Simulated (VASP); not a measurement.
# YMgAg (P-62m) in VASP: further runs, part 2 of 2

VASP 6.6.1. The steps go on from the part before.

### Step 3. Single point, r2SCAN

This run uses another cell than the first one, of 22.09 Å³/atom.

Contents of POSCAR:

```
YMgAg
1.0
    7.5501122393      0.0000000000      0.0000000000
   -3.7750561196      6.5385890006      0.0000000000
    0.0000000000      0.0000000000      4.0266107900
Y Mg Ag
3 3 3
Direct
    0.5869012549      0.0000000000      0.5000000000
    0.4130987451      0.4130987451      0.5000000000
    0.0000000000      0.5869012549      0.5000000000
    0.2460133348      0.0000000000      0.0000000000
    0.7539866652      0.7539866652      0.0000000000
    0.0000000000      0.2460133348      0.0000000000
    0.3333333333      0.6666666667      0.0000000000
    0.6666666667      0.3333333333      0.0000000000
    0.0000000000      0.0000000000      0.5000000000
```

Contents of INCAR.step1:

```
ALGO = Normal ; EDIFF = 1E-4
ENCUT = 520 ; GGA = PE
ISMEAR = -1 ; LASPH = T
LCHARG = F ; LREAL = F
LWAVE = T ; NBANDS = 46
NELM = 100 ; PREC = Accurate
SIGMA = 0.1
```

Contents of INCAR.step2:

```
ALGO = Normal ; EDIFF = 1E-7
ENCUT = 520 ; ISIF = 2
ISMEAR = -1 ; ISTART = 1
LASPH = T ; LCHARG = F
LMIXTAU = T ; LREAL = F
LWAVE = F ; METAGGA = R2SCAN
NBANDS = 46 ; NELM = 100
PREC = Accurate ; SIGMA = 0.1
```

Contents of KPOINTS:

```
k-points
0
Gamma
  5 5 8
```

Potentials or basis: VASP PAW PBE potentials, release 64 (Y_sv, Mg, Ag).

Run with:

```console
$ cat potpaw_PBE.64/Y_sv/POTCAR potpaw_PBE.64/Mg/POTCAR potpaw_PBE.64/Ag/POTCAR > POTCAR
$ cp INCAR.step1 INCAR
$ mpirun -np 1 vasp_std > vasp.out
$ cp INCAR.step2 INCAR
$ mpirun -np 1 vasp_std > vasp.out
```

OUTCAR:

```text
EDIFF = 1E-7
   ENCUT = 520
   ISIF = 2
   ISMEAR = -1
   ISTART = 1
   LASPH = T
   LREAL = F
   METAGGA = R2SCAN
   NELM = 100
   PREC = Accurate

 ion  position               nearest neighbor table
   1  0.587  0.000  0.500-   8 3.04   8 3.04   7 3.04   7 3.04   9 3.12   4 3.27   4 3.27   5 3.38
                             5 3.38   6 3.38   6 3.38   2 3.94   2 3.94   3 3.94   3 3.94
   2  0.413  0.413  0.500-   7 3.04   7 3.04   8 3.04   8 3.04   9 3.12   5 3.27   5 3.27   4 3.38
                             4 3.38   6 3.38   6 3.38   1 3.94   1 3.94   3 3.94   3 3.94
   3  0.000  0.587  0.500-   7 3.04   7 3.04   8 3.04   8 3.04   9 3.12   6 3.27   6 3.27   4 3.38
                             4 3.38   5 3.38   5 3.38   1 3.94   2 3.94   1 3.94   2 3.94
   4  0.246  0.000  0.000-   9 2.74   9 2.74   7 2.90   8 2.90   6 3.22   5 3.22   1 3.27   1 3.27
                             2 3.38   2 3.38   3 3.38   3 3.38
   5  0.754  0.754  0.000-   9 2.74   9 2.74   8 2.90   7 2.90   6 3.22   4 3.22   2 3.27   2 3.27
                             1 3.38   1 3.38   3 3.38   3 3.38
   6  0.000  0.246  0.000-   9 2.74   9 2.74   8 2.90   7 2.90   5 3.22   4 3.22   3 3.27   3 3.27
                             1 3.38   1 3.38   2 3.38   2 3.38
   7  0.333  0.667  0.000-   4 2.90   6 2.90   5 2.90   3 3.04   3 3.04   1 3.04   1 3.04   2 3.04
                             2 3.04
   8  0.667  0.333  0.000-   6 2.90   4 2.90   5 2.90   1 3.04   1 3.04   3 3.04   3 3.04   2 3.04
                             2 3.04
   9  0.000  0.000  0.500-   6 2.74   6 2.74   5 2.74   5 2.74   4 2.74   4 2.74   3 3.12   2 3.12
                             1 3.12

  LATTYP: Found a hexagonal cell.
 ALAT       =     7.5501122393
 C/A-ratio  =     0.5333180041

  Lattice vectors:

 A1 = (   7.5501122393,   0.0000000000,   0.0000000000)
 A2 = (  -3.7750561196,   6.5385890006,   0.0000000000)
 A3 = (   0.0000000000,   0.0000000000,   4.0266107900)

Analysis of symmetry for initial positions (statically):
=====================================================================
 Subroutine PRICEL returns:
 Original cell was already a primitive cell.

 Routine SETGRP: Setting up the symmetry group for a
 hexagonal supercell.

 Subroutine GETGRP returns: Found 12 space group operations
[... 160 lines left out ...]
   LRPA    =     F    only Hartree local field effects (RPA)
 non-spin polarized calculation
  energy-cutoff  :      520.00
  volume of cell :      198.78
 maximum number of plane-waves:      5390
   NGX = 29   NGY = 29   NGZ = 15

 number of electron      71.9999994 magnetization

 Free energy of the ion-electron system (eV)
  ---------------------------------------------------
  ext. energy  EPLUGINS =         0.00000000
  ---------------------------------------------------
  free energy    TOTEN  =      -140.05848534 eV

  energy without entropy =     -139.84256074  energy(sigma->0) =     -139.95052304

 E-fermi :   4.8808     XC(G=0): -10.9255

 val. band max:        4.8730171819   @ k =   0.2000   0.0000   0.5000
 cond. band min:       4.8883189194   @ k =   0.4000   0.0000   0.2500
 fundamental gap:      0.0153017375
 Fermi energy:         4.8808000755

 k-point     1 :       0.0000    0.0000    0.0000
  band No.  band energies     occupation
      1     -39.5428      2.00000
      2     -39.5319      2.00000
      3     -39.5319      2.00000
      4     -18.9660      2.00000
      5     -18.9255      2.00000
      6     -18.9255      2.00000
[... 1165 lines left out ...]
     45       7.3597      0.00000
     46       7.8246      0.00000

 [... further k-points ...]

------------------------ aborting loop because EDIFF is reached ----------------------------------------

  FORCE on cell =-STRESS in cart. coord.  units (eV):
  Direction    XX          YY          ZZ          XY          YZ          ZX
  --------------------------------------------------------------------------------------
  -------------------------------------------------------------------------------------
  Total        5.1903869      5.1903869      5.2265619      0.0000000      0.0000000      0.0000000
  in kB       41.8343683     41.8343683     42.1259375      0.0000000      0.0000000      0.0000000
  external PRESSURE =      41.9315580 kB  Pullay stress =       0.0000000 kB

 VOLUME and BASIS-vectors are now :
 -----------------------------------------------------------------------------
  energy-cutoff  :      520.00
  volume of cell :      198.78
      direct lattice vectors                 reciprocal lattice vectors
     7.550112239  0.000000000  0.000000000     0.132448362  0.076469098  0.000000000
    -3.775056120  6.538589001  0.000000000     0.000000000  0.152938195  0.000000000
     0.000000000  0.000000000  4.026610790     0.000000000  0.000000000  0.248347817

 POSITION                                       TOTAL-FORCE (eV/Angst)
 -----------------------------------------------------------------------------------
      4.43117      0.00000      2.01331         0.004632      0.000000      0.000000
      1.55947      2.70108      2.01331        -0.002316     -0.004012      0.000000
     -2.21559      3.83751      2.01331        -0.002316      0.004012     -0.000000
      1.85743      0.00000      0.00000        -0.007257     -0.000000     -0.000000
      2.84634      4.93001      0.00000         0.003629      0.006285      0.000000
     -0.92871      1.60858      0.00000         0.003629     -0.006285     -0.000000
     -0.00000      4.35906      0.00000        -0.000000     -0.000000      0.000000
      3.77506      2.17953      0.00000        -0.000000      0.000000      0.000000
      0.00000      0.00000      2.01331        -0.000000      0.000000      0.000000
 -----------------------------------------------------------------------------------
    total drift:                               -0.000017     -0.000029     -0.000000

  FREE ENERGIE OF THE ION-ELECTRON SYSTEM (eV)
  ---------------------------------------------------
  free  energy   TOTEN  =      -140.0584853354 eV

  energy  without entropy=     -139.8425607402  energy(sigma->0) =     -139.95052304
```

Wall time 14 min (1 thread of Intel Xeon 8259CL, shared host); peak memory 0.48 GiB.

Results:

* Free energy: -140.0585 eV
* Pressure: 4.2 GPa
* Largest force: 0.007 eV/Å
* Band gap on the k mesh: zero (bands 36 and 37 overlap by 1.32 eV)

Forces in eV/Å, atoms in the order of the input:
```
Y    0.005  0.000  0.000
Y   -0.002 -0.004  0.000
Y   -0.002  0.004  0.000
Mg  -0.007  0.000  0.000
Mg   0.004  0.006  0.000
Mg   0.004 -0.006  0.000
Ag   0.000  0.000  0.000
Ag   0.000  0.000  0.000
Ag   0.000  0.000  0.000
```

Caveat: the cell stands under pressure; the PAW data sets were made with another functional, which shifts forces and pressure a little.

### Step 4. Single point, r2SCAN

This run uses another cell than the first one, of 22.56 Å³/atom.

Contents of POSCAR:

```
YMgAg
1.0
    7.6032837983      0.0000000000      0.0000000000
   -3.8016418991      6.5846369215      0.0000000000
    0.0000000000      0.0000000000      4.0549681400
Y Mg Ag
3 3 3
Direct
    0.5867604357      0.0000000000      0.5000000000
    0.4132395643      0.4132395643      0.5000000000
    0.0000000000      0.5867604357      0.5000000000
    0.2459361254      0.0000000000      0.0000000000
    0.7540638746      0.7540638746      0.0000000000
    0.0000000000      0.2459361254      0.0000000000
    0.3333333333      0.6666666667      0.0000000000
    0.6666666667      0.3333333333      0.0000000000
    0.0000000000      0.0000000000      0.5000000000
```

Contents of INCAR.step1:

```
SYSTEM = YMgAg
ALGO     = Normal         ! electronic algorithm
EDIFF    = 1E-4           ! SCF threshold, eV
ENCUT    = 520            ! plane-wave cutoff, eV
GGA      = PE             ! functional
ISMEAR   = -1             ! smearing method
LASPH    = .TRUE.         ! aspherical terms in the spheres
LCHARG   = .FALSE.        ! write CHGCAR
LREAL    = .FALSE.        ! projectors in reciprocal space
LWAVE    = .TRUE.         ! write WAVECAR
NBANDS   = 46             ! bands
NELM     = 60             ! most SCF steps
PREC     = Accurate       ! precision mode
SIGMA    = 0.1            ! smearing width, eV
```

Contents of INCAR.step2:

```
SYSTEM = YMgAg
ALGO     = Normal         ! electronic algorithm
EDIFF    = 1E-6           ! SCF threshold, eV
ENCUT    = 520            ! plane-wave cutoff, eV
ISIF     = 2              ! what is computed and relaxed
ISMEAR   = -1             ! smearing method
ISTART   = 1            
LASPH    = .TRUE.         ! aspherical terms in the spheres
LCHARG   = .FALSE.        ! write CHGCAR
LMIXTAU  = .TRUE.       
LREAL    = .FALSE.        ! projectors in reciprocal space
LWAVE    = .FALSE.        ! write WAVECAR
METAGGA  = R2SCAN         ! meta-GGA
NBANDS   = 46             ! bands
NELM     = 60             ! most SCF steps
PREC     = Accurate       ! precision mode
SIGMA    = 0.1            ! smearing width, eV
```

Contents of KPOINTS:

```
k-points
0
G
  5 5 8
  0 0 0
```

Run with:

```console
$ cat potpaw_PBE.64/Y_sv/POTCAR potpaw_PBE.64/Mg/POTCAR potpaw_PBE.64/Ag/POTCAR > POTCAR
$ cp INCAR.step1 INCAR
$ mpirun -np 1 vasp_std > vasp.out
$ cp INCAR.step2 INCAR
$ mpirun -np 1 vasp_std > vasp.out
```

Run time: 14 min. Hardware: 1 thread of Intel Xeon 8259CL, shared host; peak memory 0.51 GiB.

It converged, with:

```yaml
Free_energy: -140.1485 eV
Pressure: 2.6 GPa
Largest_force: 0.015 eV/Å
Band_gap_on_the_k_mesh: zero (bands 36 and 37 overlap by 1.30 eV)
```

Forces in eV/Å, atoms in the order of the input:
```
Y    0.012  0.000  0.000
Y   -0.006 -0.010  0.000
Y   -0.006  0.010  0.000
Mg  -0.015  0.000  0.000
Mg   0.007  0.013  0.000
Mg   0.007 -0.013  0.000
Ag   0.000  0.000  0.000
Ag   0.000  0.000  0.000
Ag   0.000  0.000  0.000
```

Levels at points of the mesh, in eV from the Fermi level:
```
           k point  band 33  band 34  band 35  band 36  band 37  band 38  band 39  band 40
(0.00, 0.00, 0.00)    -2.33    -2.33     0.72     0.90     0.90     0.96     1.56     1.56
(0.00, 0.00, 0.50)    -1.78    -1.63    -0.43    -0.43    -0.14    -0.14     0.07     1.34
```

Caveat: the PAW data sets were made with another functional, which shifts forces and pressure a little.

### Step 5. Summary

```csv
task,cell,gap on the mesh (eV),pressure (GPa),largest force (eV/Å)
relaxation of the atoms,"atoms relaxed from a = 7.809, b = 7.809, c = 4.165 Å, angles 90.0, 90.0, 120.0°, 9 atoms, atomic positions A",none,-2.4,-
single point,"a = 7.550, b = 7.550, c = 4.027 Å, angles 90.0, 90.0, 120.0°, 9 atoms, atomic positions B",none,4.2,0.01
single point,"a = 7.603, b = 7.603, c = 4.055 Å, angles 90.0, 90.0, 120.0°, 9 atoms, atomic positions C",none,2.6,0.01
```

Alike in all rows: level r2SCAN; potentials or basis VASP PAW PBE potentials, release 64 (Y_sv, Mg, Ag); no spin polarisation; k mesh 5 × 5 × 8; cutoff (eV) 520; smearing fermi-dirac 0.1 eV.

Caveats: the PAW data sets were made with another functional, which shifts forces and pressure a little; the cell stands under pressure (at least some runs).

Total energies depend on the potentials used, so only differences within one code and one set of settings carry meaning.

The gap in the log of VASP goes by the Fermi energy; the results here count the filled bands.